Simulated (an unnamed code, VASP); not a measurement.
# Na2CaMgP2O8 in two plane-wave programs

Aim: how closely do two programs agree when they are given the same cell, functional and k mesh? The cell is taken from a series of runs on this material, whose earlier steps may have relaxed, scaled, displaced or heated it; both programs get it as it stands.

Program: the unnamed code. Level of theory: plane waves, with VASP 6.6.1 beside it; LDA. Results are calculated unless marked as measured.

## (1) The structure

It takes space group P-3m1 (No. 164, trigonal). Conventional cell: a = 5.309 Å, b = 5.309 Å, c = 7.237 Å, α = 90.00°, β = 90.00°, γ = 120.00°. Na has 7 O at 2.06 to 2.66 Å nearest. Nearest to Ca lie 6 O at 2.30 Å. Nearest to Mg lie 6 O at 2.54 Å. P has 4 O at 1.50 to 1.56 Å nearest. Nearest to O lie 1 P at 1.50 Å and 1 Na at 2.06 Å. Nearest to O lie 1 P at 1.56 Å and 1 Ca at 2.30 Å and 1 Mg at 2.54 Å and 2 Na at 2.66 Å. Farther neighbours and most contacts between anions are not listed.

## (2) the unnamed code: dielectric response, LDA

The unnamed code runs on its default PAW (the set named soft_2) files.

The response to a field tests empty states and converges slowly with the mesh.

input.yaml

```yaml
crystal:
  lattice:
    - [5.309, 0.0, 0.0]
    - [-2.6545, 4.5977288687, 0.0]
    - [0.0, 0.0, 7.237]
  atoms:
    - { symbol: Na, position: [0.3333333333, 0.6666666667, 0.7042996018] }
    - { symbol: Na, position: [0.6666666667, 0.3333333333, 0.2957003982] }
    - { symbol: Ca, position: [0.0, 0.0, 0.5] }
    - { symbol: Mg, position: [0.0, 0.0, 0.0] }
    - { symbol: P, position: [0.3333333333, 0.6666666667, 0.1970762484] }
    - { symbol: P, position: [0.6666666667, 0.3333333333, 0.8029237516] }
    - { symbol: O, position: [0.3333333333, 0.6666666667, -0.0106699007] }
    - { symbol: O, position: [0.6666666667, 0.3333333333, 1.0106699007] }
    - { symbol: O, position: [0.174395379, 0.825604621, 0.271664958] }
    - { symbol: O, position: [0.174395379, 0.3487907579, 0.271664958] }
    - { symbol: O, position: [0.6512092421, 0.825604621, 0.271664958] }
    - { symbol: O, position: [0.825604621, 0.174395379, 0.728335042] }
    - { symbol: O, position: [0.3487907579, 0.174395379, 0.728335042] }
    - { symbol: O, position: [0.825604621, 0.6512092421, 0.728335042] }
kpoints:
  mp_grid: { grid: [6, 6, 4] }
hamiltonian:
  xc: lda
scf:
  occupations: { method: fixed }
dielectric: {}
```

Run with:

```
dft run input.yaml --threads 3 --pin off --max-ram 92160MiB --backend cuda --devices 1 --max-vram 13GiB --events-out ev --progress --plain --runs-dir out
```

Numbers of over 12 decimals in the logs are rounded to 6 here.

The program printed:

```text
GPUs: using 1 of 1 available (devices: 1).
Engine: dft, x86_64-unknown-linux-gnu
Pseudopotentials: kind: paw
Pseudopotential: Na, paw, valence charge 9, recommended cutoff 420 eV (normal), Na.paw
Pseudopotential: Ca, paw, valence charge 10, recommended cutoff 420 eV (normal), Ca.paw
Pseudopotential: Mg, paw, valence charge 10, recommended cutoff 420 eV (normal), Mg.paw
Pseudopotential: P, paw, valence charge 5, recommended cutoff 420 eV (normal), P.paw
Pseudopotential: O, paw, valence charge 6, recommended cutoff 420 eV (normal), O.paw
Functional definition: SPW92
  exchange = slater_x
  correlation = pw_c
device memory: the entry about to start is reckoned to put 3.6 GiB on a device that reports 33.4 GiB free (of which the cap on the GPU budget leaves the run 13.0 GiB)
GPU FFT provider: cuFFT
GPU libraries: cuBLAS 13.8.2, cuFFT 12.4.0, cuSOLVER 12.3.4
Crystal: 14 atoms, lattice volume = 176.650 Å³
Basis set: ecut = 420 eV, 3439 PW (Γ), exchange–correlation on 72×72×100 points (8 copies of the dense FFT grid, shifted against one another)
Bands: 62, of which v1, the nominal top of the filled ones, is band 48 counted from 1 (47 counted from 0)
Symmetry: 12 space group operations
k-points: 47 of 144 (irreducible under 2 space group operations, time reversal used)
Non-local potential: Na, projectors of the file, l = 0: 3, l = 1: 2, l = 2: 1
Non-local potential: Ca, projectors of the file, l = 0: 3, l = 1: 2, l = 2: 2
Non-local potential: Mg, projectors of the file, l = 0: 3, l = 1: 2, l = 2: 1
Non-local potential: P, projectors of the file, l = 0: 2, l = 1: 2, l = 2: 2
Non-local potential: O, projectors of the file, l = 0: 2, l = 1: 2, l = 2: 1
PAW form: soft (Blöchl's): semilocal exchange-correlation on the pseudo side does not see the compensation charge
PAW frozen core: Na, regenerated for the run's functional, and the local potential with it (the file was generated under x = pbe(κ = 0.804, μ = 0.219515), c = pbe(β = 0.066725))
PAW frozen core: Ca, regenerated for the run's functional, and the local potential with it (the file was generated under x = pbe(κ = 0.804, μ = 0.219515), c = pbe(β = 0.066725))
PAW frozen core: Mg, regenerated for the run's functional, and the local potential with it (the file was generated under x = pbe(κ = 0.804, μ = 0.219515), c = pbe(β = 0.066725))
PAW frozen core: P, regenerated for the run's functional, and the local potential with it (the file was generated under x = pbe(κ = 0.804, μ = 0.219515), c = pbe(β = 0.066725))
PAW frozen core: O, regenerated for the run's functional, and the local potential with it (the file was generated under x = pbe(κ = 0.804, μ = 0.219515), c = pbe(β = 0.066725))
PAW one-centre angular grid: Na, 110 points (default); XC on 64 Gauss nodes
PAW one-centre angular grid: Ca, 110 points (default); XC on 64 Gauss nodes
PAW one-centre angular grid: Mg, 110 points (default); XC on 64 Gauss nodes
PAW one-centre angular grid: P, 110 points (default); XC on 64 Gauss nodes
PAW one-centre angular grid: O, 110 points (default); XC on 64 Gauss nodes
Initial density: superposition of atomic densities (neutral atoms: chi_scale 0, normalization atom), corrected by the library's trained network
Initial wavefunctions: pseudopotential atomic-orbital guess
GPU buffer pool allocated for 64800 grid points (all kernels)
GPU transforms: local potential and band sums: pruned to the plane-wave sphere, on 36×36×50
Functional: x = slater, c = lda
SCF iter   1: F=—  HF=-12515.358471 eV  |F-HF|=—  |Δ(HF+E_count)|=         —  Δρ=1.40e-2  dr2=3.00e-1  ethr=1.77e-3  ⟨swp⟩=5.4  Hψ=11519  notcnv=0  defer=554
preconditioner: auto → Resta (q_TF=auto, 2.465 Å⁻¹)  ε∞=3.1  [insulator: Δε(μ)=2.824 eV  Ē_g=17.444 eV  n_scr=40 (ndim 8)  ℏωp=25.3 eV  f_vac=0.067  ε∞_Penn≈3.1]
SCF iter   2: F=—  HF=-12515.270130 eV  |F-HF|=—  |Δ(HF+E_count)|=   8.83e-2  Δρ=3.88e-3  dr2=1.36e-2  ethr=3.13e-4  ⟨swp⟩=2.6  Hψ=4657  notcnv=0  defer=563
SCF iter   3: F=—  HF=-12515.266066 eV  |F-HF|=—  |Δ(HF+E_count)|=   4.06e-3  Δρ=1.67e-3  dr2=4.07e-3  ethr=1.41e-5  ⟨swp⟩=2.9  Hψ=4341  notcnv=0  defer=561
SCF iter   4: F=—  HF=-12515.265013 eV  |F-HF|=—  |Δ(HF+E_count)|=   1.05e-3  Δρ=3.00e-4  dr2=1.15e-4  ethr=4.24e-6  ⟨swp⟩=2.2  Hψ=3672  notcnv=0  defer=561
SCF iter   5: F=—  HF=-12515.264824 eV  |F-HF|=—  |Δ(HF+E_count)|=   1.90e-4  Δρ=1.04e-4  dr2=1.42e-5  ethr=1.20e-7  ⟨swp⟩=2.0  Hψ=4656  notcnv=0  defer=541
SCF iter   6: F=—  HF=-12515.265078 eV  |F-HF|=—  |Δ(HF+E_count)|=   2.54e-4  Δρ=6.18e-5  dr2=5.42e-6  ethr=1.48e-8  ⟨swp⟩=2.1  Hψ=4174  notcnv=0  defer=543
SCF iter   7: F=—  HF=-12515.265077 eV  |F-HF|=—  |Δ(HF+E_count)|=   8.91e-7  Δρ=1.01e-5  dr2=1.96e-7  ethr=5.65e-9  ⟨swp⟩=2.0  Hψ=3758  notcnv=0  defer=543
SCF iter   8: F=—  HF=-12515.265077 eV  |F-HF|=—  |Δ(HF+E_count)|=   1.29e-8  Δρ=2.97e-6  dr2=1.74e-8  ethr=2.05e-10  ⟨swp⟩=2.0  Hψ=4647  notcnv=0  defer=543
SCF iter   9: F=—  HF=-12515.265077 eV  |F-HF|=—  |Δ(HF+E_count)|=   4.06e-9  Δρ=5.28e-7  dr2=6.36e-10  ethr=1.82e-11  ⟨swp⟩=2.5  Hψ=4471  notcnv=0  defer=539
SCF iter  10: F=-12515.265077 eV  HF=-12515.265077 eV  |F-HF|=3.64e-12  |Δ(HF+E_count)|=  2.40e-10  Δρ=1.03e-7  dr2=2.22e-11  ethr=1.00e-12  ⟨swp⟩=19.6  Hψ=19726  notcnv=0
SCF 1 converged in 10 iterations: F = -12515.265077 eV  dr2 = 2.22e-11
  greatest PAW one-centre occupation: 1.000 electrons in one spin orbital (limit 2), on the Mg atom at site 3 (counted from 0), in its partial waves of l = 0
the response reads at least the filled bands of the reference SCF and the lowest empty band at each k-point, and that SCF's band table does not vouch for those bands. The notice of the band table in this run's record says why
device memory: the entry about to start is reckoned to put 0.1 GiB (of the 0.3 GiB reckoned in all, the device holds 0.2 GiB already) on a device that reports 45.2 GiB free (of which the cap on the GPU budget leaves the run 12.9 GiB)
device memory: the entry about to start is reckoned to put 2.8 GiB (of the 2.9 GiB reckoned in all, the device holds 0.2 GiB already) on a device that reports 45.2 GiB free (of which the cap on the GPU budget leaves the run 12.8 GiB)
DFPT response loops at Γ: preconditioner auto → Resta (q_TF=auto, 2.465 Å⁻¹)  ε∞=4.5 (no band partly filled); β = 1.00, the filter's whole step (`scf.mixing.beta` (0.50) is not read by the response loops at its default; to damp them type it under 1.00, their step now; it binds the ground state too); Broyden in place of MSR1
SCF converged after 10 iterations
Free energy (F): -12515.265077 eV
Harris-Foulkes:  -12515.265077 eV  (|F-HF|=3.64e-12)
Internal energy: -12515.265077 eV  (E = F + TS)
E sigma→0 (E₀):  -12515.265077 eV
Fermi energy:    4.392531 eV
--- Per-component energies (eV) ---
  E_band       = -1038.423082
  E_kinetic    = 2165.157957
  E_local      = -7861.165026  (includes V_loc(G=0)·N_el)
  E_nonlocal   = 859.793025
  E_hartree    = 2737.819528
  E_xc         = -950.509660
  E_vxc        = -1184.715187  (∫ρ·V_xc dr)
  E_paw        = -3838.633888  (= ΣΔE_a)
  E_vpaw       = -493.153179  (= ΣTr[D̂ρ^β])
  E_aug_tail   = 0.020307  (compensation charges beyond the density's cutoff)
  E_ewald      = -5629.472820
  E_core_change = 1.725500  (= ΣΔE_core)
  E_smearing   = -0.000000  (= −TS)
  E_closure    = -0.000000  (closes the sum)
  Σ components = -12515.265077   (vs F -12515.265077, Δ=0.00e0)
--- Band table (eV; the first three rows and the last of 47) ---
  k-point 0: bands = [... 44 lower, 4.2920, 4.3519, 4.3538, 4.3538, 7.4214, 9.7488, 10.6869, 10.6869, ... 10 higher]
  k-point 1: bands = [... 44 lower, 4.2974, 4.3326, 4.3326, 4.3463, 7.7741, 9.3967, 10.6097, 10.6097, ... 10 higher]
  k-point 2: bands = [... 44 lower, 4.3046, 4.3120, 4.3120, 4.3395, 8.4520, 8.7163, 10.5365, 10.5365, ... 10 higher]
  k-point 46: bands = [... 44 lower, 3.8672, 4.0729, 4.1119, 4.2664, 9.2020, 10.0473, 10.2159, 11.2424, ... 10 higher]
--- Dielectric response (ions clamped): 2 representative field directions + reference, on 47 of 144 k-points (Σ response iterations 20) ---
  k mesh reduced under 2 symmetry operations, with k and −k counted as one. Each operation leaves every solved perturbation unchanged. A smaller set is not considered because the run solves the response to a homogeneous field
  ε∞ (high-frequency dielectric tensor):
        2.780962    -0.000000     0.000000
       -0.000000     2.780962     0.000000
        0.000000     0.000000     2.867615
  Born effective charges Z* (e; rows j = field, columns β = displacement):
    site 0:
         1.12478   -0.00000    0.00000
        -0.00000    1.12478    0.00000
         0.00000    0.00000    1.09240
    site 1:
         1.12478   -0.00000    0.00000
        -0.00000    1.12478    0.00000
         0.00000    0.00000    1.09240
    site 2:
         2.27127   -0.00000    0.00000
        -0.00000    2.27127    0.00000
         0.00000    0.00000    3.15154
    site 3:
         2.57352   -0.00000    0.00000
        -0.00000    2.57352    0.00000
         0.00000    0.00000    2.36013
    site 4:
         3.46829   -0.00000    0.00000
        -0.00000    3.46829    0.00000
         0.00000    0.00000    3.03013
    site 5:
         3.46829   -0.00000    0.00000
        -0.00000    3.46829    0.00000
         0.00000    0.00000    3.03013
    site 6:
        -1.31514   -0.00000   -0.00000
        -0.00000   -1.31514   -0.00000
        -0.00000   -0.00000   -2.12682
    site 7:
[...]
site 8:
[...]
site 9:
[...]
site 10:
[...]
site 11:
[...]
0.56547   -1.57364   -0.27560
         0.38649   -0.22314   -1.58385
    site 12:
        -2.22658   -0.56547   -0.47734
        -0.56547   -1.57364   -0.27560
        -0.38649   -0.22314   -1.58385
    site 13:
        -1.24717    0.00000   -0.00000
         0.00000   -2.55305    0.55119
        -0.00000    0.44627   -1.58385
  Z* charge neutrality: 2.284e-5 e pre-enforcement
  k-mesh period / interband length: 28.9 Å / 1.24 Å = 23.28 at k = (0.0000, 0.0000, 0.0000), direct gap 3.068 eV — 14 or more, which is no proof of convergence
```

Run time: 41 s. Hardware: 1 × NVIDIA H100 80GB HBM3 (shared by up to 6 runs) with 3 threads of AMD EPYC 7R13 (Zen 3), shared host; peak memory 2.3 GiB.

(Continued in part 2 of 3.)

[Lines on the potential files, build, host, timing and source positions are cut from VASP's logs without a mark.]

[Logs are printed without paths, hosts, clocks, repeated set-up lines and the standing remarks that a program may print on its own settings, such as how far it seeks lower states.]

[Hosts, paths, dates, database ids (printed as entryN), source tags and the programs' standing remarks are cut or masked in the printed files.]

[VASP runs that did not converge can be left out without a line of their own.]
